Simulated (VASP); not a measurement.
# CuPt (R-3m) in VASP: notebook

The runs below take CuPt through single point, with PBEsol, PBE.

Program: VASP 6.6.1. These are calculated values, not measurements. Logs are shortened: lines on timing, memory, paths and dates and some standing lists are left out, and cuts for length are marked.

### 1 Starting point

Symmetry: R-3m, No. 166, trigonal system. Conventional cell: a = 2.725 Å, b = 2.725 Å, c = 12.733 Å, α = 90.00°, β = 90.00°, γ = 120.00°. Around Cu (site symmetry -3m) lie 6 Pt at 2.64 Å and 6 Cu at 2.72 Å. Pt (site symmetry -3m) has 6 Cu at 2.64 Å and 6 Pt at 2.72 Å as nearest neighbours.

The cell comes from a database or a generator and needn't be the stable form of this composition.

### 2 Single point, PBEsol

File INCAR:

```
SYSTEM = CuPt
  ALGO = Fast
  EDIFF = 1E-6
  ENCUT = 520
  GGA = PS
  ISIF = 2
  ISMEAR = -1
  LASPH = .TRUE.
  LCHARG = .TRUE.
  LELF = .TRUE.
  LREAL = .FALSE.
  LVHAR = .TRUE.
  LWAVE = .FALSE.
  NBANDS = 18
  NELM = 100
  PREC = Accurate
  SIGMA = 0.08
```

File KPOINTS:

```
k-points
0
G
  17 17 17
  0 0 0
```

File POSCAR:

```
CuPt
1.0
    1.3622969706      0.7865225227      4.2444549900
   -1.3622969706      0.7865225227      4.2444549900
    0.0000000000     -1.5730450454      4.2444549900
Cu Pt
1 1
Direct
    0.0000000000      0.0000000000      0.0000000000
    0.5000000000      0.5000000000      0.5000000000
```

Potentials or basis: VASP PAW PBE potentials, release 64 (Cu, Pt).

Run with:

```sh
$ cat potpaw_PBE.64/Cu/POTCAR potpaw_PBE.64/Pt/POTCAR > POTCAR
$ mpirun -np 1 vasp_std > vasp.out
```

OUTCAR:

```text
SYSTEM = CuPt
   EDIFF = 1E-6
   ENCUT = 520
   GGA = PS
   ISIF = 2
   ISMEAR = -1
   LASPH = .TRUE.
   LREAL = .FALSE.
   NELM = 100
   PREC = Accurate

 ion  position               nearest neighbor table
   1  0.000  0.000  0.000-   2 2.64   2 2.64   2 2.64   2 2.64   2 2.64   2 2.64
   2  0.500  0.500  0.500-   1 2.64   1 2.64   1 2.64   1 2.64   1 2.64   1 2.64

  LATTYP: Found a trigonal (rhomboedric) cell.
 ALAT       =     4.5265736354
 COS(alpha) =     0.8188516435

  Lattice vectors:

 A1 = (   1.3622969706,   0.7865225227,   4.2444549900)
 A2 = (  -1.3622969706,   0.7865225227,   4.2444549900)
 A3 = (   0.0000000000,  -1.5730450454,   4.2444549900)

Analysis of symmetry for initial positions (statically):
=====================================================================
 Subroutine PRICEL returns:
 Original cell was already a primitive cell.

 Routine SETGRP: Setting up the symmetry group for a
 trigonal (rhombohedral) supercell.

 Subroutine GETGRP returns: Found 12 space group operations
 (whereof 12 operations were pure point group operations)
 out of a pool of 12 trial point group operations.

The static configuration has the point symmetry D_3d.

Analysis of symmetry for dynamics (positions and initial velocities):
=====================================================================
 Subroutine PRICEL returns:
 Original cell was already a primitive cell.

 Routine SETGRP: Setting up the symmetry group for a
 trigonal (rhombohedral) supercell.

 Subroutine GETGRP returns: Found 12 space group operations
 (whereof 12 operations were pure point group operations)
 out of a pool of 12 trial point group operations.

The dynamic configuration has the point symmetry D_3d.

 Subroutine INISYM returns: Found 12 space group operations
 (whereof 12 operations are pure point group operations),
 and found     1 'primitive' translations

----------------------------------------------------------------------------------------

                                     Primitive cell

  volume of cell :      27.2870

  direct lattice vectors                    reciprocal lattice vectors
     1.362296971  0.786522523  4.244454990     0.367027169  0.211903235  0.078533836
    -1.362296971  0.786522523  4.244454990    -0.367027169  0.211903235  0.078533836
     0.000000000 -1.573045045  4.244454990     0.000000000 -0.423806469  0.078533836

  length of vectors
     4.526573635  4.526573635  4.526573635     0.431021446  0.431021446  0.431021446

  position of ions in fractional coordinates (direct lattice)
     0.000000000  0.000000000  0.000000000
     0.500000000  0.500000000  0.500000000

  ion indices of the primitive-cell ions
   primitive index   ion index
                 1           1
                 2           2

----------------------------------------------------------------------------------------

 KPOINTS: k-points

Automatic generation of k-mesh.
 Grid dimensions read from file:
 generate k-points for:   17   17   17

 Generating k-lattice:

  Cartesian coordinates                     Fractional coordinates (reciprocal lattice)
     0.021589833  0.012464896  0.004619637     0.058823529  0.000000000  0.000000000
    -0.021589833  0.012464896  0.004619637     0.000000000  0.058823529  0.000000000
     0.000000000 -0.024929792  0.004619637     0.000000000  0.000000000  0.058823529

  Length of vectors
     0.025354203  0.025354203  0.025354203

  Shift w.r.t. Gamma in fractional coordinates (k-lattice)
     0.000000000  0.000000000  0.000000000

 Subroutine IBZKPT returns following result:
 ===========================================

 Found    489 irreducible k-points:

 Following reciprocal coordinates:
            Coordinates               Weight
  0.000000  0.000000  0.000000      1.000000
  0.058824  0.000000  0.000000      6.000000
  0.117647  0.000000  0.000000      6.000000
  0.176471  0.000000  0.000000      6.000000
  0.235294  0.000000  0.000000      6.000000
  0.294118  0.000000  0.000000      6.000000
[... 16 lines left out ...]
 -0.176471  0.058824  0.000000     12.000000
 -0.117647  0.058824 -0.000000     12.000000
 [... further k-points ...]
   k-points           NKPTS =    489   k-points in BZ     NKDIM =    489   number of bands    NBANDS=     18
   number of dos      NEDOS =    301   number of ions     NIONS =      2
   total plane-waves  NPLWV =  46656
   dimension x,y,z NGX =    36 NGY =   36 NGZ =   36
   dimension x,y,z NGXF=    72 NGYF=   72 NGZF=   72
   ions per type =               1   1
   NGX,Y,Z   is equivalent  to a cutoff of  13.22, 13.22, 13.22 a.u.
   NGXF,Y,Z  is equivalent  to a cutoff of  26.44, 26.44, 26.44 a.u.
 SYSTEM =  CuPt
   PREC   = accura    normal or accurate (medium, high low for compatibility)
   ISTART =      0    job   : 0-new  1-cont  2-samecut
   ICHARG =      2    charge: 1-file 2-atom 10-const
   ISPIN  =      1    spin polarized calculation?
   LNONCOLLINEAR =      F non collinear calculations
   LSORBIT =      F    spin-orbit coupling
   LASPH  =      T    aspherical Exc in radial PAW
   ENCUT  =  520.0 eV  38.22 Ry    6.18 a.u.   8.42  8.42  8.42*2*pi/ulx,y,z
   NELM   =    100;   NELMIN=  2; NELMDL= -5     # of ELM steps
   EDIFF  = 0.1E-05   stopping-criterion for ELM
   LREAL  =      F    real-space projection
   EDIFFG = 0.1E-04   stopping-criterion for IOM
   NSW    =      0    number of steps for IOM
   IBRION =     -1    ionic relax: 0-MD 1-quasi-New 2-CG
   NFREE  =      0    steps in history (QN), initial steepest desc. (CG)
   ISIF   =      2    stress and relaxation
   ISYM   =      2    0-nonsym 1-usesym 2-fastsym
   POTIM  = 0.5000    time-step for ionic-motion
   TEBEG  =    0.0;   TEEND  =   0.0 temperature during run
   PSTRESS=    0.0 pullay stress
   NELECT =      21.0000    total number of electrons
   NUPDOWN=      -1.0000    fix difference up-down
   EMIN   =  10.00;   EMAX   =-10.00  energy-range for DOS
   EFERMI =   0.00;   METHOD = LEGACY
   ISMEAR =    -1;   SIGMA  =   0.08  broadening in eV -4-tet -1-fermi 0-gaus
   EFERMI_NEDOS =   21; number of points for ismear=-14 and -15
   IALGO  =     68    algorithm
   IMIX   =      4    mixing-type and parameters
     AMIX     =   0.40;   BMIX     =  1.00
     AMIX_MAG =   1.60;   BMIX_MAG =  1.00
  volume/ion in A,a.u.               =      13.64        92.07
  Fermi-wavevector in a.u.,A,eV,Ry     =   1.500246  2.835054 30.623161  2.250739
  Thomas-Fermi vector in A             =   2.611771
   LORBIT       =      0    0 simple, 1 ext, 2 COOP (PROOUT), +10 PAW based schemes
   GGA     = PS    functional components
   LHFCALC =     F    Hartree Fock is set to
   AEXX    =    0.0000 exact exchange contribution
   IVDW    =     0    specifies the selected vdW correction
   LEPSILON=     F    determine dielectric tensor
   LRPA    =     F    only Hartree local field effects (RPA)
 non-spin polarized calculation
 RMM-DIIS sequential band-by-band and
  energy-cutoff  :      520.00
  volume of cell :       27.29
 maximum number of plane-waves:       746
 NGX is ok and might be reduce to    36
   NGX = 17   NGY = 17   NGZ = 17

 number of electron      21.0000001 magnetization

 Free energy of the ion-electron system (eV)
  ---------------------------------------------------
  ext. energy  EPLUGINS =         0.00000000
  ---------------------------------------------------
  free energy    TOTEN  =       -11.59274858 eV

  energy without entropy =      -11.57618948  energy(sigma->0) =      -11.58446903

 E-fermi :   9.1163     XC(G=0): -13.1976

 val. band max:        9.1122227604   @ k =  -0.3529   0.4706   0.3529
 cond. band min:       9.1166373134   @ k =  -0.4118   0.1176   0.0588
 fundamental gap:      0.0044145531
 Fermi energy:         9.1162599427

 k-point     1 :       0.0000    0.0000    0.0000
  band No.  band energies     occupation
      1      -0.6008      2.00000
      2       2.9015      2.00000
      3       5.4077      2.00000
      4       5.4077      2.00000
      5       6.3368      2.00000
      6       6.3368      2.00000
[... 10 lines left out ...]
     17      27.6649      0.00000
     18      31.8182      0.00000

 k-point     2 :       0.0588    0.0000    0.0000
  band No.  band energies     occupation
      1      -0.4745      2.00000
      2       2.9898      2.00000
      3       5.3394      2.00000
      4       5.4950      2.00000
      5       6.2774      2.00000
      6       6.3603      2.00000
[... 10 lines left out ...]
     17      27.5871      0.00000
     18      30.9379      0.00000

 k-point     3 :       0.1176    0.0000    0.0000
  band No.  band energies     occupation
      1      -0.1053      2.00000
      2       3.2413      2.00000
      3       5.1594      2.00000
      4       5.7436      2.00000
      5       6.0766      2.00000
      6       6.4311      2.00000
[... 10 lines left out ...]
     17      27.3854      0.00000
     18      29.3917      0.00000

 k-point     4 :       0.1765    0.0000    0.0000
  band No.  band energies     occupation
      1       0.4749      2.00000
      2       3.5942      2.00000
      3       4.9593      2.00000
      4       5.7008      2.00000
      5       6.0986      2.00000
      6       6.5596      2.00000
[... 10 lines left out ...]
     17      27.0295      0.00000
     18      28.1608      0.00000

 k-point     5 :       0.2353    0.0000    0.0000
  band No.  band energies     occupation
      1       1.2017      2.00000
      2       3.8530      2.00000
      3       4.9533      2.00000
      4       5.2533      2.00000
      5       6.4149      2.00000
      6       6.4457      2.00000
[... 10 lines left out ...]
     17      26.3917      0.00000
     18      28.6848      0.00000

 k-point     6 :       0.2941    0.0000    0.0000
  band No.  band energies     occupation
      1       1.9441      2.00000
      2       3.8765      2.00000
      3       4.7996      2.00000
      4       5.3763      2.00000
      5       6.2533      2.00000
      6       6.5722      2.00000
[... 10 lines left out ...]
     17      25.7381      0.00000
     18      27.5256      0.00000

 k-point     7 :       0.3529   -0.0000    0.0000
  band No.  band energies     occupation
      1       2.4505      2.00000
      2       3.9451      2.00000
      3       4.5936      2.00000
      4       5.7733      2.00000
      5       6.1088      2.00000
      6       6.4580      2.00000
[... 10 lines left out ...]
     17      25.2018      0.00000
     18      26.2351      0.00000

 k-point     8 :       0.4118    0.0000    0.0000
  band No.  band energies     occupation
      1       2.5900      2.00000
      2       3.9706      2.00000
      3       4.8434      2.00000
      4       5.9052      2.00000
      5       5.9859      2.00000
      6       6.4546      2.00000
[... 10 lines left out ...]
     17      24.8001      0.00000
     18      25.1990      0.00000
[... 229 lines left out ...]
     17      24.1566      0.00000
     18      25.5266      0.00000

 k-point    20 :      -0.3529    0.0588    0.0000
  band No.  band energies     occupation
      1       2.6389      2.00000
      2       4.0700      2.00000
      3       4.5157      2.00000
      4       5.8396      2.00000
      5       6.1264      2.00000
      6       6.2829      2.00000
[... 10 lines left out ...]
     17      24.9157      0.00000
     18      26.4321      0.00000

 k-point    21 :      -0.2941    0.0588   -0.0000
  band No.  band energies     occupation
      1       2.3059      2.00000
      2       3.9615      2.00000
      3       4.5704      2.00000
      4       5.5235      2.00000
      5       6.2343      2.00000
      6       6.3463      2.00000
[... 10 lines left out ...]
     17      25.8062      0.00000
     18      27.2491      0.00000

 k-point    22 :      -0.2353    0.0588   -0.0000
  band No.  band energies     occupation
      1       1.6321      2.00000
      2       3.9531      2.00000
      3       4.8817      2.00000
      4       5.1086      2.00000
      5       6.3694      2.00000
      6       6.3890      2.00000
[... 10 lines left out ...]
     17      26.6281      0.00000
     18      27.9238      0.00000

 k-point    23 :      -0.1765    0.0588    0.0000
  band No.  band energies     occupation
      1       0.8801      2.00000
      2       3.8258      2.00000
      3       4.8332      2.00000
      4       5.4102      2.00000
      5       6.2651      2.00000
      6       6.5697      2.00000
[... 10 lines left out ...]
     17      27.1948      0.00000
     18      28.0056      0.00000

 k-point    24 :      -0.1176    0.0588   -0.0000
  band No.  band energies     occupation
      1       0.2288      2.00000
      2       3.4738      2.00000
      3       4.9928      2.00000
      4       5.8486      2.00000
      5       5.9687      2.00000
      6       6.4832      2.00000
[... 10 lines left out ...]
     17      27.9789      0.00000
     18      28.2278      0.00000

 [... further k-points ...]
[... 5 lines left out ...]
  --------------------------------------------------------------------------------------
  -------------------------------------------------------------------------------------
  Total       -0.8686876     -0.8686876     -0.3976841      0.0000000      0.0000000     -0.0000000
  in kB      -51.0056268    -51.0056268    -23.3503137      0.0000000      0.0000000     -0.0000000
  external PRESSURE =     -41.7871891 kB  Pullay stress =       0.0000000 kB

 VOLUME and BASIS-vectors are now :
 -----------------------------------------------------------------------------
  energy-cutoff  :      520.00
  volume of cell :       27.29
      direct lattice vectors                 reciprocal lattice vectors
     1.362296971  0.786522523  4.244454990     0.367027169  0.211903235  0.078533836
    -1.362296971  0.786522523  4.244454990    -0.367027169  0.211903235  0.078533836
     0.000000000 -1.573045045  4.244454990     0.000000000 -0.423806469  0.078533836

 POSITION                                       TOTAL-FORCE (eV/Angst)
 -----------------------------------------------------------------------------------
      0.00000      0.00000      0.00000        -0.000000     -0.000000      0.000000
      0.00000      0.00000      6.36668         0.000000      0.000000      0.000000
 -----------------------------------------------------------------------------------
    total drift:                                0.000000      0.000000      0.000000

  FREE ENERGIE OF THE ION-ELECTRON SYSTEM (eV)
  ---------------------------------------------------
  free  energy   TOTEN  =       -11.5927485849 eV

  energy  without entropy=      -11.5761894821  energy(sigma->0) =      -11.58446903
```

It took 7.5 min on 1 thread of Intel Xeon Platinum 8488C (Sapphire Rapids), shared host; peak memory 0.42 GiB.

Results:

```yaml
Free_energy: -11.5927 eV
Pressure: -4.2 GPa
Band_gap_on_the_k_mesh: none (metal or under the smearing width)
```

Caveat: the PAW data sets were made with another functional, which shifts forces and pressure a little. The run has no spin-orbit coupling, so splittings on Pt are missing.

(Continued in part 2 of 2.)
